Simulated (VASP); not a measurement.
# Bismuth with PBEsol: from relaxation to properties

Aim: relax Bismuth with PBEsol, compute its properties on that cell and hold them against experiment. The steps: relaxing cell and atoms (PBEsol), second relaxation, single point with fields (PBEsol), bands along the symmetry lines (PBEsol), density of states (PBEsol), vibrations at Γ (PBEsol) and band structure (PBEsol + SOC). The start is a cell from a database of measured crystal structures.

Method: PBEsol; plane waves and PAW (Bi_d), in the first sound run; inputs show where later runs differ, in VASP 6.6.1.

**Measured values to reproduce.**

For Bi, rhombohedral (rhombohedral powder, earlier literature), “The Crystalline Structure of Thin Bismuth Layers Grown on Silicon (111) Substrates” (2022, pmc:9323643) quotes earlier work: Raman mode (Eg) 69 cm⁻¹ [literature value for powder, quoted for comparison]; Raman mode (A1g) 94.5 cm⁻¹ [literature value for powder, quoted for comparison; the paper's table prints 94].

Report form: the programs' logs are mostly left out.

### 1. Starting point

Before any relaxation, the start is as follows. The structure is trigonal, space group R-3m (No. 166). Conventional cell: a = 4.546 Å, b = 4.546 Å, c = 11.862 Å, α = 90.00°, β = 90.00°, γ = 120.00°. Bi has 3 Bi at 3.07 Å nearest.

### 2. Relaxing cell and atoms (PBEsol)

The start need not lie at this functional's minimum. ISIF = 3 frees volume, shape and positions, and EDIFFG sets the threshold on forces and stress at which the search stops. PBEsol restores the gradient expansion of exchange and is tuned for the cells of solids.

Contents of INCAR:

```
SYSTEM = Bi
PREC = Accurate
ENCUT = 400
EDIFF = 1E-06
NELM = 100
ISMEAR = 1
SIGMA = 0.2
LREAL = .FALSE.
ALGO = Normal
GGA = PS
NBANDS = 21
LORBIT = 11
LWAVE = .FALSE.
LCHARG = .FALSE.
KPAR = 2
IBRION = 2
NSW = 60
ISIF = 3
EDIFFG = -0.01
```

Contents of POSCAR:

```
Bi
1.0
    2.2730000000      1.3123171619      3.9540000000
   -2.2730000000      1.3123171619      3.9540000000
    0.0000000000     -2.6246343237      3.9540000000
Bi
2
Direct
    0.2338900000      0.2338900000      0.2338900000
    0.7661100000      0.7661100000      0.7661100000
```

Contents of KPOINTS:

```
Automatic mesh
0
Gamma
6 6 6
0 0 0
```

Potentials, in the order of the species: Bi_d (PBE family, release 64).

Command:

```
mpirun -np 2 vasp_std
```

It took 81 s on 2 MPI ranks of AMD EPYC 7R13 (Zen 3), shared host; peak memory 0.33 GiB; 2.7 min of CPU time.

The k-mesh is coarse for a metal. The PAW data sets were made with PBE, which is usual practice but a small mismatch for other functionals. The run keeps the 12 symmetry operations of its start, so it cannot find a distortion of lower symmetry.

Step by step:

```
step  energy less that of the first step (eV)  largest force (eV/Å)  pressure (GPa)  volume (Å³)
   1                                   0.0000                0.0238           -0.78        70.77
   2                                  -0.0020                0.1222            0.51        69.01
   3                                  -0.0029                0.0880            0.02        69.63
   4                                  -0.0034                0.0548            0.02        69.53
   5                                  -0.0038                0.0084            0.01        69.38
   6                                  -0.0038                0.0013           -0.02        69.37
   7                                  -0.0038                0.0008            0.01        69.36
   8                                  -0.0038                0.0032            0.00        69.38
   9                                  -0.0038                0.0064           -0.08        69.43
  10                                  -0.0039                0.0017           -0.08        69.41
  11                                  -0.0039                0.0009           -0.06        69.40
  12                                  -0.0039                0.0012           -0.03        69.35
```

```
conventional cell, symmetrised  before   after  change
                         a (Å)   4.546   4.516  -0.7 %
                         b (Å)   4.546   4.516  -0.7 %
                         c (Å)  11.862  11.781  -0.7 %
              volume (Å³/atom)   35.38   34.67  -2.0 %
```

The atoms that moved most (Å, as changes of fractional coordinates times the final cell):

| atom | dx | dy | dz | length |
| --- | --- | --- | --- | --- |
| Bi1 | 0.000 | 0.000 | 0.013 | 0.013 |
| Bi2 | 0.000 | 0.000 | -0.013 | 0.013 |

The relaxed structure:

```xyz
2
Lattice="2.2579 1.3036 3.9270 -2.2579 1.3036 3.9270 0.0000 -2.6072 3.9270" Properties=species:S:1:pos:R:3 pbc="T T T"
Bi    0.0000    0.0000    2.7680
Bi    0.0000    0.0000    9.0129
```

Numbers from this step:

| Property | Result |
| --- | --- |
| electrons | 30 |
| bands | 21 |
| irreducible k-points | 32 |
| symmetry operations | 12 |
| free energy (TOTEN) | -8.625 eV |
| energy at zero smearing | -8.625 eV |
| Fermi energy | 6.268 eV |
| pressure | -0.02538 GPa |
| metallic | yes |
| SCF cycles over all ionic steps | 71 |

It ends with a largest force of 0.001 eV/Å and a pressure of -0.03 GPa. The volume lies -2.0 % from that of the database's start, which holds the thermal and zero-point expansion of its experiment.

### 3. Second relaxation

The basis stayed that of the start cell while the cell moved. A rerun from the cell reached resets it; the error of the finite cutoff stays.

INCAR is that of step 2.

Contents of POSCAR:

```
Bi
1.0
    2.2578656910      1.3035793646      3.9269835105
   -2.2578656910      1.3035793646      3.9269835105
    0.0000000000     -2.6071587290      3.9269835105
Bi
2
Direct
    0.2349569257      0.2349569257      0.2349569257
    0.7650430743      0.7650430743      0.7650430743
```

KPOINTS is that of step 2.

Command:

```
mpirun -np 2 vasp_std
```

The job ended after 18 s (2 MPI ranks; peak memory 0.32 GiB; 36 s of CPU time).

Little changed from the start: no atom moved by 0.005 Å and no cell edge by 0.1 %.

This step gave:

- free energy (TOTEN): -8.624 eV
- energy at zero smearing: -8.624 eV
- Fermi energy: 6.287 eV
- pressure: 0.03444 GPa
- SCF cycles over all ionic steps: 17

It ends with a largest force of 0.007 eV/Å and a pressure of 0.03 GPa.

### 4. Single point with fields (PBEsol)

A single point on the relaxed cell gives a clean self-consistent state, with density, ELF and potential written out.

Edit INCAR of step 3 so:

```diff
@@ -13,7 +13,5 @@
 LWAVE = .FALSE.
-LCHARG = .FALSE.
-KPAR = 2
-IBRION = 2
-NSW = 60
-ISIF = 3
-EDIFFG = -0.01
+LCHARG = .TRUE.
+ISIF = 2
+LELF = .TRUE.
+LVHAR = .TRUE.
```

Contents of POSCAR:

```
Bi
1.0
    2.2569148546      1.3030303989      3.9243476710
   -2.2569148546      1.3030303989      3.9243476710
    0.0000000000     -2.6060607977      3.9243476710
Bi
2
Direct
    0.2349557539      0.2349557539      0.2349557539
    0.7650442461      0.7650442461      0.7650442461
```

KPOINTS is that of step 3.

Command:

```
mpirun -np 2 vasp_std
```

Run time: 12 s. Hardware: 2 MPI ranks; peak memory 0.24 GiB.

This step gave:

| Quantity | Value |
| --- | --- |
| SCF cycles | 11 |
| bands | 22 |
| pressure | 0.02712 GPa |

Valence electrons inside each PAW sphere by angular momentum. Sphere charges, by row:

```
atom  s (e)  p (e)  d (e)  tot (e)
 Bi1  1.525   1.36  9.914     12.8
 Bi2  1.525   1.36  9.914     12.8
```

Electrostatic potential energy in the ac plane of the conventional cell at fractional y = 0.333, with atoms of Bi within 0.2 Å of it. With pseudopotentials it is smooth inside the atoms' cores, unlike the true potential.

Ten even steps from '0' (-85 eV) to '9' (4 eV), each cell a mean:
```
99999999999999
99999999999999
99999999999999
99999999999999
99999999999999
99999999999999
99999999999999
99999999999999
99999997545799
99999973000379
99999972000169
99999986322589
99999999888999
99999999999999
99999999999999
99999999999999
99999999999999
99999999999999
99999999999999
99999998767899
99999984101479
99999972000169
99999985101489
99999998777899
```
Columns run along a (4.5 Å; values clipped at the 3rd and 97th percentile), rows up along c (11.8 Å), edges of the conventional cell, whose origin can differ from the input's. Atoms in or near the plane, at fractional coordinates: Bi at (0.67, 0.57), Bi at (0.67, 0.10).

Valence density in the ac plane of the conventional cell at fractional y = 0.333, with atoms of Bi within 0.2 Å of it. It is the smooth field of the valence electrons, not physical close to the nuclei.

Ten steps, logarithmic in the rise over the least value, from '_' (0.02 × 1e0 e/Å³) to '@' (9.47 × 1e0 e/Å³), each cell a mean:
```
............................
..::::::....______________..
::::::::::..______________..
::::::::::..______________..
::::::::::..______________..
::::::::::..______________..
....::::....______________..
..............::::::::::....
..______....::==++**++==--..
..______..::==**%%@@%%##==::
....__....::==##@@@@@@##==::
..........::--++**####++--::
..::::::....::::------::::..
..::::::::..................
..::::::....______________..
..........__________________
..........__________________
..::::::....______________..
..::::::::..................
..........::::--==++==--::::
..........::--**##%%%%**==::
..______..::==##@@@@@@##==::
..______..::--**##%%%%**==::
..________..::--======--::..
```
Columns run along a (4.5 Å), rows up along c (11.8 Å), edges of the conventional cell, whose origin can differ from the input's. Atoms in or near the plane, at fractional coordinates: Bi at (0.67, 0.57), Bi at (0.67, 0.10).

ELF in the ac plane of the conventional cell at fractional y = 0.333, with atoms of Bi within 0.2 Å of it. It is the smooth field of the valence electrons, not physical close to the nuclei.

Values, 24 rows by 14 columns, each cell a mean:
```
0.25 0.31 0.34 0.32 0.26 0.21 0.23 0.31 0.38 0.41 0.39 0.32 0.24 0.20
0.35 0.40 0.42 0.40 0.36 0.26 0.16 0.13 0.13 0.14 0.13 0.12 0.15 0.24
0.39 0.43 0.44 0.43 0.40 0.31 0.18 0.09 0.06 0.05 0.05 0.08 0.16 0.29
0.41 0.46 0.48 0.47 0.42 0.32 0.20 0.10 0.05 0.04 0.04 0.09 0.18 0.31
0.40 0.45 0.46 0.45 0.42 0.32 0.20 0.10 0.05 0.04 0.05 0.09 0.18 0.30
0.38 0.41 0.43 0.42 0.39 0.30 0.17 0.10 0.07 0.06 0.07 0.09 0.16 0.28
0.32 0.38 0.40 0.39 0.33 0.24 0.17 0.17 0.21 0.23 0.21 0.17 0.17 0.22
0.22 0.26 0.29 0.27 0.22 0.21 0.28 0.38 0.45 0.47 0.45 0.39 0.30 0.22
0.20 0.14 0.13 0.13 0.18 0.31 0.44 0.53 0.54 0.52 0.53 0.54 0.45 0.34
0.28 0.14 0.10 0.13 0.25 0.40 0.52 0.51 0.33 0.34 0.31 0.48 0.53 0.41
0.34 0.22 0.18 0.21 0.32 0.41 0.51 0.46 0.25 0.41 0.25 0.42 0.53 0.42
0.37 0.32 0.30 0.31 0.36 0.41 0.44 0.50 0.44 0.37 0.43 0.50 0.45 0.41
0.38 0.37 0.37 0.37 0.38 0.39 0.39 0.39 0.41 0.43 0.42 0.39 0.39 0.39
0.37 0.39 0.40 0.39 0.37 0.33 0.29 0.27 0.27 0.27 0.27 0.27 0.28 0.32
0.31 0.36 0.37 0.36 0.32 0.25 0.17 0.13 0.11 0.10 0.10 0.12 0.16 0.23
0.22 0.27 0.29 0.28 0.23 0.17 0.10 0.06 0.04 0.04 0.04 0.06 0.09 0.15
0.25 0.30 0.32 0.31 0.26 0.19 0.12 0.07 0.05 0.05 0.05 0.07 0.11 0.18
0.34 0.37 0.39 0.38 0.35 0.28 0.21 0.17 0.15 0.15 0.15 0.17 0.20 0.27
0.37 0.38 0.39 0.38 0.38 0.36 0.33 0.32 0.32 0.32 0.32 0.32 0.33 0.35
0.38 0.36 0.35 0.36 0.38 0.40 0.41 0.43 0.46 0.46 0.46 0.44 0.41 0.41
0.36 0.29 0.26 0.28 0.35 0.41 0.47 0.50 0.36 0.32 0.34 0.49 0.48 0.42
0.32 0.19 0.14 0.18 0.30 0.41 0.52 0.45 0.25 0.41 0.25 0.41 0.54 0.42
0.25 0.13 0.09 0.12 0.23 0.38 0.50 0.54 0.41 0.34 0.39 0.53 0.52 0.40
0.19 0.16 0.17 0.16 0.18 0.27 0.39 0.49 0.54 0.55 0.54 0.50 0.41 0.29
```
Columns run along a (4.5 Å), rows up along c (11.8 Å), edges of the conventional cell, whose origin can differ from the input's. Atoms in or near the plane, at fractional coordinates: Bi at (0.67, 0.57), Bi at (0.67, 0.10).

In this run the pressure is 0.03 GPa, small enough to go on.

### 5. Bands along the symmetry lines (PBEsol)

Levels along the symmetry lines show where the bands peak and cross; KPOINTS_OPT computes them in the converged potential.

Contents of INCAR:

```
SYSTEM = Bi
PREC = Accurate
ENCUT = 400
EDIFF = 1E-06
NELM = 100
ISMEAR = 1
SIGMA = 0.2
LREAL = .FALSE.
ALGO = Normal
GGA = PS
NBANDS = 27
LORBIT = 11
LWAVE = .FALSE.
LCHARG = .FALSE.
KPAR = 2
```

POSCAR is that of step 4.

KPOINTS is that of step 4.

Contents of KPOINTS_OPT:

```
Line mode
16
Line-mode
Reciprocal
  0.00000000   0.00000000   0.00000000 GAMMA
  0.50000000   0.00000000   0.00000000 L

  0.50000000   0.00000000   0.00000000 L
  0.50000000   0.24016591  -0.24016591 B1

  0.75983409   0.50000000   0.24016591 B
  0.50000000   0.50000000   0.50000000 Z

  0.50000000   0.50000000   0.50000000 Z
  0.00000000   0.00000000   0.00000000 GAMMA

  0.00000000   0.00000000   0.00000000 GAMMA
  0.37008296   0.00000000  -0.37008296 X

  0.62991704   0.37008296   0.00000000 Q
  0.50000000   0.50000000   0.00000000 F

  0.50000000   0.50000000   0.00000000 F
  0.62991704   0.62991704   0.24016591 P1

  0.62991704   0.62991704   0.24016591 P1
  0.50000000   0.50000000   0.50000000 Z

  0.50000000   0.00000000   0.00000000 L
  0.75983409   0.37008296   0.37008296 P
```

Command:

```
mpirun -np 2 vasp_std
```

The job ended after 59 s (2 MPI ranks; peak memory 0.35 GiB).

Spin-orbit coupling is off here; with elements this heavy it splits and shifts levels by tenths of an eV or more.

This step gave:

| Property | Result |
| --- | --- |
| bands | 27 |
| Fermi energy | 6.286 eV |
| pressure | 0.03066 GPa |

Electronic bands along the path, in eV, zero at the Fermi level; # counts the bands kept:

| point | #1 | #2 | #3 | #4 | #5 | #6 | #7 | #8 |
| --- | --- | --- | --- | --- | --- | --- | --- | --- |
| Γ | -7.36 | -1.48 | -1.15 | -1.15 | 2.66 | 3.07 | 3.07 | 5.62 |
| 0.53 of the way | -8.73 | -1.35 | -1.15 | -0.94 | 1.06 | 1.66 | 1.84 | 5.36 |
| L | -10.53 | -1.25 | -1.07 | -0.21 | -0.21 | 0.51 | 1.01 | 7.56 |
| 0.47 of the way | -10.51 | -3.22 | -2.31 | -0.98 | 0.58 | 2.80 | 3.55 | 6.68 |
| B1 | -10.19 | -4.12 | -4.03 | -0.32 | 0.81 | 5.10 | 5.11 | 6.16 |
| jump to B | -10.19 | -4.12 | -4.03 | -0.32 | 0.81 | 5.10 | 5.11 | 6.16 |
| 0.47 of the way | -9.90 | -3.52 | -2.79 | 0.00 | 0.49 | 3.83 | 4.31 | 5.94 |
| Z | -9.97 | -0.83 | -0.50 | -0.50 | 0.71 | 0.71 | 0.77 | 7.11 |
| 0.47 of the way | -8.69 | -1.05 | -0.91 | -0.91 | 1.50 | 1.74 | 1.74 | 5.30 |
| Γ | -7.36 | -1.48 | -1.15 | -1.15 | 2.66 | 3.07 | 3.07 | 5.62 |
| 0.47 of the way | -8.77 | -2.48 | -0.64 | -0.64 | 0.58 | 1.00 | 3.74 | 4.85 |
| X | -10.20 | -4.41 | -2.47 | -2.47 | 3.07 | 3.20 | 4.74 | 6.10 |
| jump to Q | -10.20 | -4.41 | -2.47 | -2.47 | 3.07 | 3.20 | 4.74 | 6.10 |
| 0.47 of the way | -9.64 | -4.66 | -2.88 | -2.78 | 2.93 | 4.29 | 4.87 | 6.70 |
| F | -9.39 | -4.75 | -3.05 | -2.89 | 2.40 | 5.08 | 5.52 | 6.98 |
| 0.53 of the way | -9.58 | -4.68 | -2.84 | -2.75 | 2.67 | 4.56 | 4.98 | 6.71 |
| P1 | -9.91 | -4.48 | -2.43 | -2.39 | 2.90 | 3.61 | 4.61 | 6.14 |
| 0.47 of the way | -9.90 | -3.40 | -1.64 | -1.42 | 1.93 | 2.25 | 4.22 | 5.77 |
| Z | -9.97 | -0.83 | -0.50 | -0.50 | 0.71 | 0.71 | 0.77 | 7.11 |
| jump to L | -10.53 | -1.25 | -1.07 | -0.21 | -0.21 | 0.51 | 1.01 | 7.56 |
| 0.47 of the way | -10.38 | -3.05 | -1.67 | -1.47 | 1.44 | 1.94 | 2.90 | 5.92 |
| P | -9.91 | -4.48 | -2.43 | -2.39 | 2.90 | 3.61 | 4.61 | 6.14 |

There is no gap at this level.

### 6. Density of states (PBEsol)

A density of states needs more k-points than a total energy; ISMEAR = -5 takes tetrahedra, and LORBIT projects the states on the PAW spheres. The mesh is finer than in the run before.

Edit INCAR of step 5 so:

```diff
@@ -5,3 +5,3 @@
 NELM = 100
-ISMEAR = 1
+ISMEAR = -5
 SIGMA = 0.2
@@ -15 +15,2 @@
 KPAR = 2
+NEDOS = 2001
```

POSCAR is that of step 5.

Contents of KPOINTS:

```
Automatic mesh
0
Gamma
9 9 9
0 0 0
```

Command:

```
mpirun -np 2 vasp_std
```

Wall time 38 s (2 MPI ranks); peak memory 0.39 GiB; 74 s of CPU time.

On this mesh force components of up to 0.11 eV/Å appear, so the relaxed positions are not converged with the sampling. With tetrahedra the forces and stress of a metal are not exact derivatives of the energy.

This step gave:

```
irreducible k-points   : 85
free energy (TOTEN)    : -8.610 eV
Fermi energy           : 6.290 eV
pressure               : 0.05633 GPa
DOS at the Fermi level : 8.58e-4 states/eV/cell
```

The density of states has structure finer than the step of the table below, so its rows give means over 1 eV, whole bins alone (the curve runs from -12.0 to 6.31 eV). Peaks (eV: height): total -11.2: 1.98, 1.0: 1.91, 2.6: 2.04, 5.0: 2.02; Bi p -1.2: 0.888, 1.0: 0.801, 2.6: 0.781, 3.9: 0.726; Bi s -11.2: 1.39, -9.9: 1.30; Bi d 2.6: 0.116, 3.9: 0.0828, 5.0: 0.143, 5.8: 0.154.

States under -12.0 eV and over 6.3 eV are left out. Density of states against energy, zero at the Fermi level; means over each step; values in states/eV/cell:

```
energy (eV)    total     Bi p     Bi s     Bi d
        -11    0.969   0.0179    0.681  0.00588
        -10     1.20   0.0282    0.882  0.00693
         -9    0.618   0.0150    0.477  0.00278
         -8    0.166  0.00347    0.138   1.9e-4
         -7  0.00181   7.8e-6  0.00159        0
         -6        0        0        0        0
         -5   0.0569   0.0215   7.1e-4   1.3e-4
         -4    0.813    0.322   0.0106  0.00546
         -3     1.48    0.630   0.0271   0.0148
         -2     1.72    0.776   0.0487   0.0233
         -1     1.70    0.791   0.0726   0.0298
          0    0.246    0.108   0.0171  0.00469
          1     1.35    0.570   0.0854   0.0390
          2     1.28    0.573   0.0489   0.0474
          3     1.40    0.616   0.0271   0.0660
          4     1.26    0.573   0.0220   0.0624
          5     1.63    0.521   0.0170    0.110
```

Force by atom:

| atom | x (eV/Å) | y (eV/Å) | z (eV/Å) | size |
| --- | --- | --- | --- | --- |
| Bi1 | 0.000 | 0.000 | 0.106 | 0.106 |
| Bi2 | 0.000 | 0.000 | -0.106 | 0.106 |

The finer mesh and the other smearing move the Fermi level by +0.00 eV from the 6×6×6 run, a small shift, which tests the Fermi level alone. Of the states within 0.3 eV of the Fermi level, the largest shares in the PAW spheres are Bi p 43 % and Bi s 7 %. The rest lies in smaller channels or between the spheres.

### 7. Vibrations at Γ (PBEsol)

Zone-centre modes test whether the atoms sit at a minimum within this cell. IBRION = 8 takes the force constants from linear response, which needs tightly converged orbitals.

Contents of INCAR:

```
SYSTEM = Bi
PREC = Accurate
ENCUT = 400
EDIFF = 1E-08
NELM = 100
ISMEAR = 1
SIGMA = 0.2
LREAL = .FALSE.
ALGO = Normal
GGA = PS
NBANDS = 21
LORBIT = 11
LWAVE = .FALSE.
LCHARG = .FALSE.
KPAR = 2
IBRION = 8
ISIF = 2
```

POSCAR is that of step 6.

Contents of KPOINTS:

```
Automatic mesh
0
Gamma
10 10 10
0 0 0
```

Command:

```
mpirun -np 2 vasp_std
```

The job ended after 7.6 min (2 MPI ranks; peak memory 1.8 GiB; 15 min of CPU time).

Energies printed during the response cycles are not total energies of the cell.

This step gave:

| Item | Value |
| --- | --- |
| bands | 21 |
| irreducible k-points | 116 |
| pressure of the cell | 0.05629 GPa |
| largest force of the cell | 0.1130 eV/Å |
| Fermi energy | 6.312 eV |

Modes at Γ:

```
mode  frequency (cm⁻¹)  symmetry
   1               0.0  acoustic
   2               0.0  acoustic
   3               0.0  acoustic
   4              75.3        Eg
   5              75.3        Eg
   6             105.1       A1g
```

Displacements in mode 4 (75.3 cm⁻¹), the largest set to 1:
```
Bi1 -1.00  0.00  0.00
Bi2  1.00  0.00  0.00
```

Displacements in mode 6 (105.1 cm⁻¹), the largest set to 1:
```
Bi1  0.00  0.00  1.00
Bi2  0.00  0.00 -1.00
```

The three acoustic modes come out at zero, and all others are real. By the characters of their eigenvectors the optical modes sort into (cm⁻¹) Raman active: Eg 75, A1g 105. With a centre of inversion no mode is active in both.

[end of part 1 of 2]

[Lines on the potential files, build, host, timing and source positions are cut from VASP's logs without a mark.]

[Logs are printed without paths, hosts, clocks, repeated set-up lines and the standing remarks that a program may print on its own settings, such as how far it seeks lower states.]

[Hosts, paths, dates, database ids (printed as entryN), source tags and the programs' standing remarks are cut or masked in the printed files.]

[A measured line is paired with the nearest computed mode of its activity, which favours agreement.]

[In band tables of VASP the shares of atoms and orbitals are scaled to a sum of 1 inside the atoms' spheres.]
